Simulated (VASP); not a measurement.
# BIr (P-6m2) in VASP: a series of runs

The runs below take BIr through single point, with PBEsol.

All numbers are computed with VASP 6.6.1; they aren't measurements. Logs are shortened: lines on timing, memory, paths and dates and some standing lists are left out, and cuts for length are marked.

## (1) The cell of the first run

Symmetry: P-6m2, No. 187, hexagonal system. Conventional cell: a = 3.019 Å, b = 3.019 Å, c = 2.696 Å, α = 90.00°, β = 90.00°, γ = 120.00°. Within 2.9 Å of B (site symmetry -6m2) lie 6 Ir at 2.20 Å and 2 B at 2.70 Å. Within 2.9 Å of Ir (site symmetry -6m2) lie 6 B at 2.20 Å and 2 Ir at 2.70 Å.

## (2) Single point, PBEsol

File INCAR:

```
SYSTEM = BIr
ALGO = Normal
EDIFF = 1E-6
ENCUT = 500
GGA = PS
GGA_COMPAT = .FALSE.
ISIF = 2
ISMEAR = 0
LASPH = .TRUE.
LCHARG = .FALSE.
LREAL = .FALSE.
LWAVE = .FALSE.
NBANDS = 17
NELM = 120
PREC = Accurate
SIGMA = 0.1
```

File KPOINTS:

```
k-points
0
G
  15 15 16
  0 0 0
```

File POSCAR:

```
BIr
1.0
    3.0187874373      0.0000000000      0.0000000000
   -1.5093937186      2.6143466093      0.0000000000
    0.0000000000      0.0000000000      2.6955608925
B Ir
1 1
Direct
    0.3333333333      0.6666666667      0.5000000000
    0.0000000000      0.0000000000      0.0000000000
```

Potentials or basis: VASP PAW PBE potentials, release 64 (B, Ir_sv_GW).

On the command line:

```console
$ cat potpaw_PBE.64/B/POTCAR potpaw_PBE.64/Ir_sv_GW/POTCAR > POTCAR
$ mpirun -np 1 vasp_std > vasp.out
```

OUTCAR:

```text
SYSTEM = BIr
   EDIFF = 1E-6
   ENCUT = 500
   GGA = PS
   ISIF = 2
   ISMEAR = 0
   LASPH = .TRUE.
   LREAL = .FALSE.
   NELM = 120
   PREC = Accurate

 ion  position               nearest neighbor table
   1  0.333  0.667  0.500-   2 2.20   2 2.20   2 2.20   2 2.20   2 2.20   2 2.20
   2  0.000  0.000  0.000-   1 2.20   1 2.20   1 2.20   1 2.20   1 2.20   1 2.20

  LATTYP: Found a hexagonal cell.
 ALAT       =     3.0187874373
 C/A-ratio  =     0.8929283524

  Lattice vectors:

 A1 = (   3.0187874373,   0.0000000000,   0.0000000000)
 A2 = (  -1.5093937186,   2.6143466093,   0.0000000000)
 A3 = (   0.0000000000,   0.0000000000,   2.6955608925)

Analysis of symmetry for initial positions (statically):
=====================================================================
 Subroutine PRICEL returns:
 Original cell was already a primitive cell.

 Routine SETGRP: Setting up the symmetry group for a
 hexagonal supercell.

 Subroutine GETGRP returns: Found 12 space group operations
 (whereof 12 operations were pure point group operations)
 out of a pool of 24 trial point group operations.

The static configuration has the point symmetry D_3h.

Analysis of symmetry for dynamics (positions and initial velocities):
=====================================================================
 Subroutine PRICEL returns:
 Original cell was already a primitive cell.

 Routine SETGRP: Setting up the symmetry group for a
 hexagonal supercell.

 Subroutine GETGRP returns: Found 12 space group operations
 (whereof 12 operations were pure point group operations)
 out of a pool of 24 trial point group operations.

The dynamic configuration has the point symmetry D_3h.

 Subroutine INISYM returns: Found 12 space group operations
 (whereof 12 operations are pure point group operations),
 and found     1 'primitive' translations

----------------------------------------------------------------------------------------

                                     Primitive cell

  volume of cell :      21.2738

  direct lattice vectors                    reciprocal lattice vectors
     3.018787437  0.000000000  0.000000000     0.331258832  0.191252376  0.000000000
    -1.509393719  2.614346609  0.000000000     0.000000000  0.382504751  0.000000000
     0.000000000  0.000000000  2.695560893     0.000000000  0.000000000  0.370980304

  length of vectors
[... 74 lines left out ...]
   ISTART =      0    job   : 0-new  1-cont  2-samecut
   ICHARG =      2    charge: 1-file 2-atom 10-const
   ISPIN  =      1    spin polarized calculation?
   LNONCOLLINEAR =      F non collinear calculations
   LSORBIT =      F    spin-orbit coupling
   LASPH  =      T    aspherical Exc in radial PAW
   ENCUT  =  500.0 eV  36.75 Ry    6.06 a.u.   5.50  5.50  4.91*2*pi/ulx,y,z
   NELM   =    120;   NELMIN=  2; NELMDL= -5     # of ELM steps
   EDIFF  = 0.1E-05   stopping-criterion for ELM
   LREAL  =      F    real-space projection
   EDIFFG = 0.1E-04   stopping-criterion for IOM
   NSW    =      0    number of steps for IOM
   IBRION =     -1    ionic relax: 0-MD 1-quasi-New 2-CG
   NFREE  =      0    steps in history (QN), initial steepest desc. (CG)
   ISIF   =      2    stress and relaxation
   ISYM   =      2    0-nonsym 1-usesym 2-fastsym
   POTIM  = 0.5000    time-step for ionic-motion
   TEBEG  =    0.0;   TEEND  =   0.0 temperature during run
   PSTRESS=    0.0 pullay stress
   NELECT =      20.0000    total number of electrons
   NUPDOWN=      -1.0000    fix difference up-down
   EMIN   =  10.00;   EMAX   =-10.00  energy-range for DOS
   EFERMI =   0.00;   METHOD = LEGACY
   ISMEAR =     0;   SIGMA  =   0.10  broadening in eV -4-tet -1-fermi 0-gaus
   EFERMI_NEDOS =   21; number of points for ismear=-14 and -15
   IALGO  =     38    algorithm
   IMIX   =      4    mixing-type and parameters
     AMIX     =   0.40;   BMIX     =  1.00
     AMIX_MAG =   1.60;   BMIX_MAG =  1.00
  volume/ion in A,a.u.               =      10.64        71.78
  Fermi-wavevector in a.u.,A,eV,Ry     =   1.603750  3.030647 34.994356  2.572013
  Thomas-Fermi vector in A             =   2.700363
   LORBIT       =      0    0 simple, 1 ext, 2 COOP (PROOUT), +10 PAW based schemes
   GGA     = PS    functional components
   LHFCALC =     F    Hartree Fock is set to
   AEXX    =    0.0000 exact exchange contribution
   IVDW    =     0    specifies the selected vdW correction
   LEPSILON=     F    determine dielectric tensor
   LRPA    =     F    only Hartree local field effects (RPA)
 non-spin polarized calculation
 Gauss-broadening in eV      SIGMA  =   0.10
  energy-cutoff  :      500.00
  volume of cell :       21.27
 maximum number of plane-waves:       561
 NGX is ok and might be reduce to    24
   NGX = 11   NGY = 11   NGZ =  9

 number of electron      20.0000000 magnetization

 Free energy of the ion-electron system (eV)
  ---------------------------------------------------
  ext. energy  EPLUGINS =         0.00000000
  ---------------------------------------------------
  free energy    TOTEN  =       -17.86571550 eV

  energy without entropy =      -17.86224754  energy(sigma->0) =      -17.86398152

 E-fermi :  11.0415     XC(G=0): -13.7517

 val. band max:       11.0262081704   @ k =   0.2667   0.2667   0.3125
 cond. band min:      11.0418583944   @ k =   0.3333   0.2000   0.3125
 fundamental gap:      0.0156502239
 Fermi energy:        11.0414642829

 k-point     1 :       0.0000    0.0000    0.0000
  band No.  band energies     occupation
      1     -82.0208      2.00000
      2     -38.8489      2.00000
      3     -38.6931      2.00000
      4     -38.6931      2.00000
      5      -2.4202      2.00000
      6       4.4511      2.00000
[... 457 lines left out ...]
      4     -38.7911      2.00000
      5       1.6115      2.00000
      6       3.1623      2.00000
[... 9 lines left out ...]
     16      26.2761      0.00000
     17      30.1164      0.00000

 [... further k-points ...]
[... 5 lines left out ...]
  --------------------------------------------------------------------------------------
  -------------------------------------------------------------------------------------
  Total       -0.2648979     -0.2648979     -0.2770421     -0.0000000      0.0000000     -0.0000000
  in kB      -19.9500655    -19.9500655    -20.8646677     -0.0000000      0.0000000     -0.0000000
  external PRESSURE =     -20.2549329 kB  Pullay stress =       0.0000000 kB

 VOLUME and BASIS-vectors are now :
 -----------------------------------------------------------------------------
  energy-cutoff  :      500.00
  volume of cell :       21.27
      direct lattice vectors                 reciprocal lattice vectors
     3.018787437  0.000000000  0.000000000     0.331258832  0.191252376  0.000000000
    -1.509393719  2.614346609  0.000000000     0.000000000  0.382504751  0.000000000
     0.000000000  0.000000000  2.695560893     0.000000000  0.000000000  0.370980304

 POSITION                                       TOTAL-FORCE (eV/Angst)
 -----------------------------------------------------------------------------------
     -0.00000      1.74290      1.34778        -0.000000      0.000000      0.000000
      0.00000      0.00000      0.00000         0.000000     -0.000000      0.000000
 -----------------------------------------------------------------------------------
    total drift:                               -0.000000      0.000000      0.000000

  FREE ENERGIE OF THE ION-ELECTRON SYSTEM (eV)
  ---------------------------------------------------
  free  energy   TOTEN  =       -17.8657154997 eV

  energy  without entropy=      -17.8622475354  energy(sigma->0) =      -17.86398152
```

Wall time 39 s (1 thread of AMD EPYC 9R45 (Zen 5), shared host); peak memory 0.18 GiB.

What came out:

- Free energy: -17.8657 eV
- Pressure: -2.0 GPa
- Band gap on the k mesh: zero (band 10 reaches 11.23 eV, above the bottom of band 11 at 9.94 eV)

Caveat: the PAW data sets were made with another functional, which shifts forces and pressure a little; spin-orbit coupling is left out, which moves the levels of the heavy elements.

## (3) Single point, PBEsol (strained)

File INCAR:

```
PREC = Accurate
ENCUT = 520
EDIFF = 1E-6
ISMEAR = 0
SIGMA = 0.1
LREAL = F
LASPH = T
NELM = 100
ALGO = Fast
ISIF = 2
LWAVE = F
LCHARG = F
GGA = PS
NBANDS = 13
```

File KPOINTS:

```
Automatic mesh
0
Gamma
  15 15 16
```

File POSCAR:

```
BIr
1.0
    3.0777007437      0.0000000000      0.0000000000
   -1.5388503719      2.6653670293      0.0000000000
    0.0000000000      0.0000000000      2.6940525014
B Ir
1 1
Direct
    0.3333333300      0.6666666700      0.5000000000
    0.0000000000      0.0000000000      0.0000000000
```

Potentials or basis: VASP PAW PBE potentials, release 64 (B, Ir).

On the command line:

```console
$ cat potpaw_PBE.64/B/POTCAR potpaw_PBE.64/Ir/POTCAR > POTCAR
$ mpirun -np 1 vasp_std > vasp.out
```

Run time: 32 s. Hardware: 1 thread of Intel Xeon Platinum 8259CL at 2.50GHz (Skylake/Cascade Lake), shared host; peak memory 0.19 GiB.

Results (log left out):

```
Free energy            : -17.2588 eV
Pressure               : -9.4 GPa
Band gap on the k mesh : zero (band 6 reaches 8.97 eV, above the bottom of band 7 at 7.70 eV)
```

Stress tensor (GPa, compression positive):
```
-11.34   0.00   0.00
  0.00 -11.34   0.00
  0.00   0.00  -5.36
```

Levels at points of the mesh, in eV from the Fermi level:
| k point | band 3 | band 4 | band 5 | band 6 | band 7 | band 8 | band 9 | band 10 |
| --- | --- | --- | --- | --- | --- | --- | --- | --- |
| (0.00, 0.00, 0.00) | -4.93 | -4.93 | -0.94 | -0.94 | 3.03 | 5.68 | 5.68 | 8.09 |
| (0.00, 0.00, 0.50) | -4.43 | -4.43 | -3.22 | -3.22 | 1.91 | 4.68 | 4.68 | 9.85 |

Caveat: the cell differs from its parent crystal (strained); the PAW data sets were made with another functional, which shifts forces and pressure a little; spin-orbit coupling is left out, which moves the levels of the heavy elements.
